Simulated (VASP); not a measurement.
# Hf30TiO64 (a cell with a defect) in VASP: single point with PBE

Aim: the single point of Hf30TiO64 (a cell with a defect) with PBE.

Program: VASP 6.6.1. These are calculated values, not measurements. Logs are shortened: lines on timing, memory, paths and dates and some standing lists are left out, and cuts for length are marked.

**1. The cell of the first run**

The cell holds a defect, 95 atoms: a = 10.323 Å, b = 10.425 Å, c = 10.705 Å, α = 90.00°, β = 99.66°, γ = 90.00°.

**2. Single point, PBE**

INCAR reads:

```
PREC     = Accurate       # precision mode
ENCUT    = 520            # plane-wave cutoff, eV
EDIFF    = 1E-6           # SCF threshold, eV
ISMEAR   = -1             # smearing method
SIGMA    = 0.01           # smearing width, eV
LREAL    = Auto         
LASPH    = True           # aspherical terms in the spheres
NELM     = 120            # most SCF steps
ALGO     = Normal         # electronic algorithm
ISIF     = 2              # what is computed and relaxed
LWAVE    = False          # write WAVECAR
LCHARG   = True           # write CHGCAR
GGA      = PE             # functional
LELF     = True           # ELF
LVHAR    = True         
NELECT   = 700.0        
NBANDS   = 401            # bands
GGA_COMPAT= False
```

KPOINTS reads:

```
Automatic mesh
0
Gamma
  1 1 1
```

POSCAR reads:

```
Hf30TiO64
1.0
   10.3232443400      0.0000000000     -0.0100672100
    0.0000000000     10.4249879500      0.0000000000
   -1.7858212400      0.0000000000     10.5551946600
Hf Ti O
30 1 64
Direct
    0.1402516776      0.2370298183      0.3553627445
    0.3574726928      0.2745870800      0.1482348553
    0.1359080528      0.0227797865      0.1056640120
    0.1338483860      0.2292298093      0.8534821735
    0.3610533694      0.4777686098      0.8953522985
    0.3567699920      0.2663370944      0.6502430225
    0.1337885950      0.0198664019      0.6041418546
    0.1413062632      0.7213925844      0.3532207297
    0.3600033791      0.9785101958      0.3964987255
    0.3595127827      0.7685539819      0.1476935614
    0.1397195451      0.5209624247      0.1053599315
    0.1365113770      0.7273933588      0.8513938945
    0.3611994342      0.9768509133      0.8976856018
    0.3655712779      0.7690159488      0.6464200332
    0.1410670068      0.5195652049      0.5986994418
    0.6418903417      0.2265700461      0.3559756277
    0.8531202003      0.4813689976      0.4004008146
    0.8620821270      0.2742117318      0.1471073544
    0.6352326665      0.0228357098      0.1014704186
    0.6395674012      0.2326585903      0.8536736602
    0.8578457999      0.4806978218      0.8929330455
    0.8541803810      0.2797144720      0.6455499337
    0.6379072468      0.0220552773      0.6040545107
    0.6436558705      0.7336658840      0.3533157785
    0.8661207922      0.9772048705      0.3959861996
    0.8605659646      0.7697681799      0.1427123371
    0.6364027343      0.5225014193      0.1039157339
    0.6343196979      0.7219061582      0.8422664021
    0.8600371060      0.9752641489      0.8929472622
    0.8560526088      0.7609831338      0.6435712727
    0.4309108787      0.4704969467      0.4441459605
    0.2248020410      0.3661924616      0.4957670889
    0.2755937096      0.1229275282      0.2640707774
    0.2728631980      0.1305147792      0.0145857065
    0.2114795638      0.3686329441      0.2273750591
    0.0296643197      0.1613061817      0.1753333497
    0.4619742984      0.4193194295      0.0823786600
    0.4650367273      0.3356033615      0.3365805877
    0.0339027092      0.0869263355      0.4238979431
    0.2247933298      0.3716111729      0.9870408247
    0.2723691560      0.1198800426      0.7634506285
    0.2751693615      0.1257991862      0.5139341682
    0.2232940060      0.3787262891      0.7400895198
    0.0307203774      0.1649872411      0.6739912903
    0.4684913289      0.4130226357      0.5991716500
    0.4601152728      0.3247337087      0.8368303344
    0.0310288143      0.0870906522      0.9252941976
    0.2220233600      0.8711307911      0.4852492371
    0.2692477238      0.6271810607      0.2511298615
    0.2776032824      0.6279117090      0.0079344525
    0.2227783601      0.8820672066      0.2383600528
    0.0280368265      0.6605964470      0.1730878787
    0.4631010777      0.9194834609      0.0792344587
    0.4655838443      0.8375374669      0.3262923367
    0.0358139325      0.5804365462      0.4208735783
    0.2230423279      0.8699654180      0.9894542688
    0.2750850602      0.6193139053      0.7603035849
    0.2767696114      0.6291143962      0.5116773751
    0.2222449021      0.8793807766      0.7386973559
    0.0349982835      0.6637384171      0.6721892455
    0.4630276975      0.9201491691      0.5773388927
    0.4623741833      0.8344079669      0.8320534202
    0.0358134127      0.5857544420      0.9250582159
    0.7237064167      0.3658603749      0.4832528313
    0.7752477962      0.1202640239      0.2613237056
    0.7745745928      0.1310493601      0.0106420401
    0.7217157724      0.3792614456      0.2388420816
    0.5328784435      0.1680036474      0.1735063784
    0.9644957764      0.4135509816      0.0737081415
    0.9640985363      0.3359043691      0.3262559236
    0.5328337207      0.0862075817      0.4236575727
    0.7203424518      0.3727428769      0.9936908012
    0.7748930670      0.1171635887      0.7603686403
    0.7756049357      0.1289849932      0.5120138805
    0.7333189090      0.3679879553      0.7547554292
    0.5330743354      0.1656705032      0.6745773812
    0.9635527696      0.4172196669      0.5754846295
    0.9728102697      0.3421675897      0.8236642492
    0.5340165694      0.0809207650      0.9225915173
    0.7201482200      0.8783773222      0.4863706496
    0.7726171320      0.6202945299      0.2547161076
    0.7736399800      0.6263256160      0.0114370601
    0.7255697776      0.8797911368      0.2359324052
    0.5351593765      0.6718346375      0.1689413241
    0.9664125685      0.9127845563      0.0741575218
    0.9665218940      0.8337973187      0.3237522650
    0.5365762031      0.5947371862      0.4171572356
    0.7245078382      0.8709169779      0.9860647868
    0.7920311603      0.6320095555      0.7721809788
    0.7924842292      0.6443510565      0.4929476218
    0.7229651058      0.8786124304      0.7358062539
    0.5319088493      0.6771782408      0.6739084467
    0.9645408140      0.9124515103      0.5744015558
    0.9696640574      0.8395526251      0.8241272749
    0.5338254705      0.5795187514      0.9212102141
```

Potentials or basis: VASP PAW PBE potentials, release 64 (Hf_pv, Ti_sv, O).

On the command line:

```sh
$ cat potpaw_PBE.64/Hf_pv/POTCAR potpaw_PBE.64/Ti_sv/POTCAR potpaw_PBE.64/O/POTCAR > POTCAR
$ mpirun -np 1 vasp_gam > vasp.out
```

OUTCAR:

```text
PREC = Accurate
   ENCUT = 520
   EDIFF = 1E-6
   ISMEAR = -1
   LREAL = Auto
   LASPH = True
   NELM = 120
   ISIF = 2
   GGA = PE
   NELECT = 700.0

 ion  position               nearest neighbor table
   1  0.140  0.237  0.355-  70 2.07  32 2.10  39 2.11  35 2.15  33 2.19  36 2.21  42 2.32  18 3.35
                             2 3.43   3 3.48   9 3.50   7 3.50   6 3.56
   2  0.357  0.275  0.148-  37 2.05  35 2.09  68 2.10  34 2.16  38 2.23  40 2.25  33 2.26  11 3.39
                            16 3.41   1 3.43   5 3.44   3 3.46   4 3.61
   3  0.136  0.023  0.106-  36 2.03  85 2.07  51 2.13  47 2.16  34 2.16  33 2.29  56 2.30  29 3.37
                             4 3.45   2 3.46   1 3.48  10 3.49  13 3.51   9 3.58
   4  0.134  0.229  0.853-  78 2.02  47 2.05  44 2.14  40 2.16  41 2.18  43 2.27  34 2.29  22 3.38
                             6 3.44   7 3.45   3 3.45   5 3.47  13 3.50   2 3.61
   5  0.361  0.478  0.895-  46 2.05  95 2.05  57 2.15  40 2.15  37 2.18  50 2.23  43 2.25  27 3.34
                             6 3.42   2 3.44  12 3.46   4 3.47  11 3.49  15 3.61
   6  0.357  0.266  0.650-  45 2.04  76 2.08  42 2.14  43 2.15  46 2.19  41 2.22  32 2.22  31 3.25
                            20 3.35   5 3.42   7 3.43  15 3.44   4 3.44   1 3.56
   7  0.134  0.020  0.604-  93 2.05  44 2.06  39 2.15  59 2.15  42 2.18  41 2.29  48 2.29  25 3.28
                             6 3.43   4 3.45   1 3.50   9 3.51  14 3.52  13 3.62
   8  0.141  0.721  0.353-  55 2.03  49 2.09  86 2.13  52 2.18  48 2.18  58 2.23  51 2.32  15 3.37
                            11 3.38  26 3.40  10 3.44   9 3.49  14 3.61
   9  0.360  0.979  0.396-  54 2.05  71 2.09  61 2.13  33 2.15  48 2.15  42 2.25  51 2.25  23 3.35
[... 94 lines left out ...]
  82  0.774  0.626  0.011-  26 2.14  27 2.15  21 2.24  28 2.34
  83  0.726  0.880  0.236-  19 2.17  26 2.17  24 2.23  25 2.29
  84  0.535  0.672  0.169-  10 2.05  27 2.06  24 2.20
  85  0.966  0.913  0.074-  26 2.06   3 2.07  29 2.16
  86  0.967  0.834  0.324-  25 2.04   8 2.13  26 2.16
  87  0.537  0.595  0.417-  31 1.75  24 2.01
  88  0.725  0.871  0.986-  29 2.15  26 2.26  28 2.27  19 2.29
  89  0.792  0.632  0.772-  21 2.08  30 2.11  28 2.12
  90  0.792  0.644  0.493-  30 2.04  17 2.11  24 2.17
  91  0.723  0.879  0.736-  23 2.14  30 2.20  29 2.25  28 2.27
  92  0.532  0.677  0.674-  14 1.94  28 1.99
  93  0.965  0.912  0.574-   7 2.05  25 2.12  30 2.14
  94  0.970  0.840  0.824-  29 2.03  12 2.06  30 2.24
  95  0.534  0.580  0.921-   5 2.05  28 2.07  27 2.15

  LATTYP: Found a simple monoclinic cell.
 ALAT       =    10.3232492488
 B/A-ratio  =     1.0098552983
 C/A-ratio  =     1.0369990137
 COS(beta)  =    -0.1677795756

  Lattice vectors:

 A1 = (  10.3232443400,   0.0000000000,  -0.0100672100)
 A2 = (   0.0000000000,  10.4249879500,   0.0000000000)
 A3 = (  -1.7858212400,   0.0000000000,  10.5551946600)

Analysis of symmetry for initial positions (statically):
[... 297 lines left out ...]
   NUPDOWN=      -1.0000    fix difference up-down
   EMIN   =  10.00;   EMAX   =-10.00  energy-range for DOS
   EFERMI =   0.00;   METHOD = LEGACY
   ISMEAR =    -1;   SIGMA  =   0.01  broadening in eV -4-tet -1-fermi 0-gaus
   EFERMI_NEDOS =   21; number of points for ismear=-14 and -15
   IALGO  =     38    algorithm
   IMIX   =      4    mixing-type and parameters
     AMIX     =   0.40;   BMIX     =  1.00
     AMIX_MAG =   1.60;   BMIX_MAG =  1.00
  volume/ion in A,a.u.               =      11.96        80.68
  Fermi-wavevector in a.u.,A,eV,Ry     =   1.393195  2.632758 26.408822  1.940994
  Thomas-Fermi vector in A             =   2.516865
   LORBIT       =      0    0 simple, 1 ext, 2 COOP (PROOUT), +10 PAW based schemes
   GGA     = PE    functional components
   LHFCALC =     F    Hartree Fock is set to
   AEXX    =    0.0000 exact exchange contribution
   IVDW    =     0    specifies the selected vdW correction
   LEPSILON=     F    determine dielectric tensor
   LRPA    =     F    only Hartree local field effects (RPA)
 non-spin polarized calculation
  energy-cutoff  :      520.00
  volume of cell :     1135.76
 maximum number of plane-waves:     15281
 NGX is ok and might be reduce to    80
   NGX = 39   NGY = 39   NGZ = 39

 number of electron     699.9999999 magnetization

 Free energy of the ion-electron system (eV)
  ---------------------------------------------------
  ext. energy  EPLUGINS =         0.00000000
  ---------------------------------------------------
  free energy    TOTEN  =      -934.70315212 eV

  energy without entropy =     -934.70315212  energy(sigma->0) =     -934.70315212

 E-fermi :   3.2212     XC(G=0): -11.2011

 val. band max:        2.8050385762   @ k =   0.0000   0.0000   0.0000
 cond. band min:       6.2040635813   @ k =   0.0000   0.0000   0.0000
 fundamental gap:      3.3990250051
 Fermi energy:         3.2212291204

 k-point     1 :       0.0000    0.0000    0.0000
  band No.  band energies     occupation
      1     -53.3763      2.00000
      2     -29.7543      2.00000
      3     -29.7372      2.00000
      4     -29.6613      2.00000
      5     -26.9831      2.00000
      6     -26.9601      2.00000
[... 354 lines left out ...]
    361       7.4255      0.00000
    362       7.4595      0.00000
 [bands above 362 left out]

------------------------ aborting loop because EDIFF is reached ----------------------------------------

  FORCE on cell =-STRESS in cart. coord.  units (eV):
  Direction    XX          YY          ZZ          XY          YZ          ZX
  --------------------------------------------------------------------------------------
  -------------------------------------------------------------------------------------
  Total       10.8767368     14.5735688     15.6266110      2.0858981     -1.5483387     -3.2599329
  in kB       15.3434438     20.5584394     22.0439303      2.9425057     -2.1841889     -4.5986767
  external PRESSURE =      19.3152712 kB  Pullay stress =       0.0000000 kB

 VOLUME and BASIS-vectors are now :
 -----------------------------------------------------------------------------
  energy-cutoff  :      520.00
  volume of cell :     1135.76
      direct lattice vectors                 reciprocal lattice vectors
    10.323244340  0.000000000 -0.010067210     0.096884757  0.000000000  0.016391821
     0.000000000 10.424987950  0.000000000     0.000000000  0.095923372  0.000000000
    -1.785821240  0.000000000 10.555194660     0.000092406  0.000000000  0.094755715

 POSITION                                       TOTAL-FORCE (eV/Angst)
 -----------------------------------------------------------------------------------
      0.81324      2.47103      3.74951        -0.065092     -0.036524     -0.083711
      3.42556      2.86257      1.56105         0.047926      0.046946      0.087741
      1.21431      0.23748      1.11394        -0.055361      0.013712     -0.059811
     -0.14242      2.38972      9.00732        -0.060656      0.009249     -0.073535
      2.12830      4.98073      9.44698         0.043835     -0.022245      0.065481
      2.52181      2.77656      6.85985         0.136118      0.060732      0.035833
[... 87 lines left out ...]
      8.53834      8.75233      8.68906        -0.018023     -0.008353     -0.010719
      3.86569      6.04148      9.71818        -0.005512      0.004283      0.049513
 -----------------------------------------------------------------------------------
    total drift:                                0.020147      0.018074     -0.026195

  FREE ENERGIE OF THE ION-ELECTRON SYSTEM (eV)
  ---------------------------------------------------
  free  energy   TOTEN  =      -934.7031521161 eV

  energy  without entropy=     -934.7031521161  energy(sigma->0) =     -934.70315212
```

It took 20 min on 1 thread of AMD EPYC 7R13, shared host; peak memory 1 GiB.

Results:

- Free energy: -934.7032 eV
- Largest force: 1.657 eV/Å

Forces on the atoms (eV/Å):
```
Hf  -0.065 -0.037 -0.084
Hf   0.048  0.047  0.088
Hf  -0.055  0.014 -0.060
Hf  -0.061  0.009 -0.074
Hf   0.044 -0.022  0.065
Hf   0.136  0.061  0.036
Hf  -0.067  0.025 -0.051
Hf  -0.059 -0.030 -0.082
Hf   0.064 -0.025  0.080
Hf   0.056  0.018  0.065
Hf  -0.071  0.006 -0.057
Hf  -0.061 -0.006 -0.058
Hf   0.066 -0.014  0.056
Hf   0.096  0.004  0.075
Hf  -0.075  0.022 -0.029
Hf  -0.075  0.099  0.061
Hf   0.057 -0.046  0.121
Hf   0.037  0.019  0.079
Hf  -0.066  0.038 -0.024
Hf  -0.001  0.004 -0.073
Hf   0.053 -0.021  0.005
Hf   0.050  0.050 -0.014
Hf  -0.022 -0.007 -0.057
Hf  -0.105 -0.155  0.030
Hf   0.003 -0.019  0.068
Hf   0.033  0.006  0.078
Hf  -0.021  0.024 -0.048
Hf  -0.038 -0.025 -0.091
Hf   0.050 -0.019  0.048
Hf   0.045 -0.019  0.043
Ti  -1.524  0.511 -0.405
O    0.130  0.035 -0.066
O   -0.051 -0.004  0.019
O   -0.045  0.009  0.027
O    0.037 -0.017 -0.029
O    0.028  0.014  0.027
O    0.001 -0.012 -0.052
O    0.071  0.037  0.000
O   -0.009 -0.030  0.042
O    0.057  0.008 -0.011
O   -0.019  0.023  0.001
O   -0.065  0.017  0.027
O    0.090 -0.018 -0.048
O    0.052 -0.018  0.035
O    0.062 -0.196 -0.142
O    0.034  0.073 -0.112
O    0.030 -0.001  0.035
O    0.055 -0.068  0.004
O   -0.035  0.017 -0.019
O   -0.051  0.012  0.019
O    0.058 -0.005 -0.023
O    0.048  0.032  0.028
O    0.000  0.001 -0.032
O   -0.039 -0.032 -0.011
O    0.088  0.047  0.091
O    0.054  0.012 -0.014
O   -0.040  0.003  0.003
O    0.142 -0.113 -0.021
O    0.036  0.010 -0.004
O    0.037  0.021  0.037
O   -0.014  0.004 -0.048
O   -0.016  0.023 -0.045
O    0.027  0.010  0.030
O    0.643 -0.271 -0.015
O   -0.077  0.030  0.041
O   -0.051 -0.001  0.030
O    0.040  0.003 -0.018
O   -0.005  0.029  0.076
O   -0.020 -0.006 -0.028
O    0.034 -0.004 -0.058
O   -0.012  0.010  0.047
O    0.039  0.000  0.003
O   -0.054 -0.014  0.024
O   -0.086 -0.105  0.032
O    0.089 -0.108  0.083
O    0.022 -0.012  0.049
O    0.136  0.013  0.007
O    0.011 -0.010 -0.023
O    0.005  0.013  0.083
O    0.000 -0.056 -0.008
O   -0.053  0.003  0.006
O   -0.040 -0.003  0.032
O    0.015 -0.030  0.024
O   -0.008 -0.023  0.050
O   -0.020  0.005 -0.033
O   -0.022  0.016 -0.035
O    0.179 -0.099 -0.075
O    0.053  0.018  0.018
O   -0.014  0.045  0.057
O    0.027  0.015 -0.015
O    0.041  0.000  0.005
O   -0.070  0.122  0.121
O   -0.003  0.017 -0.061
O   -0.018 -0.008 -0.011
O   -0.006  0.004  0.050
```

Levels at points of the mesh, in eV from the Fermi level:
```csv
k point,band 346,band 347,band 348,band 349,band 350,band 351,band 352,band 353,band 354,band 355
"(0.00, 0.00, 0.00)",-0.65,-0.59,-0.50,-0.46,-0.42,2.98,3.18,3.30,3.58,3.88
```

Caveat: the k points lie up to 0.62 Å⁻¹ apart; the cell carries a net charge on a neutralising background, which shifts energy and pressure; the cell is charged against a uniform background, so pressure and absolute levels hang on convention; spin-orbit coupling is left out, which moves the levels of the heavy elements.
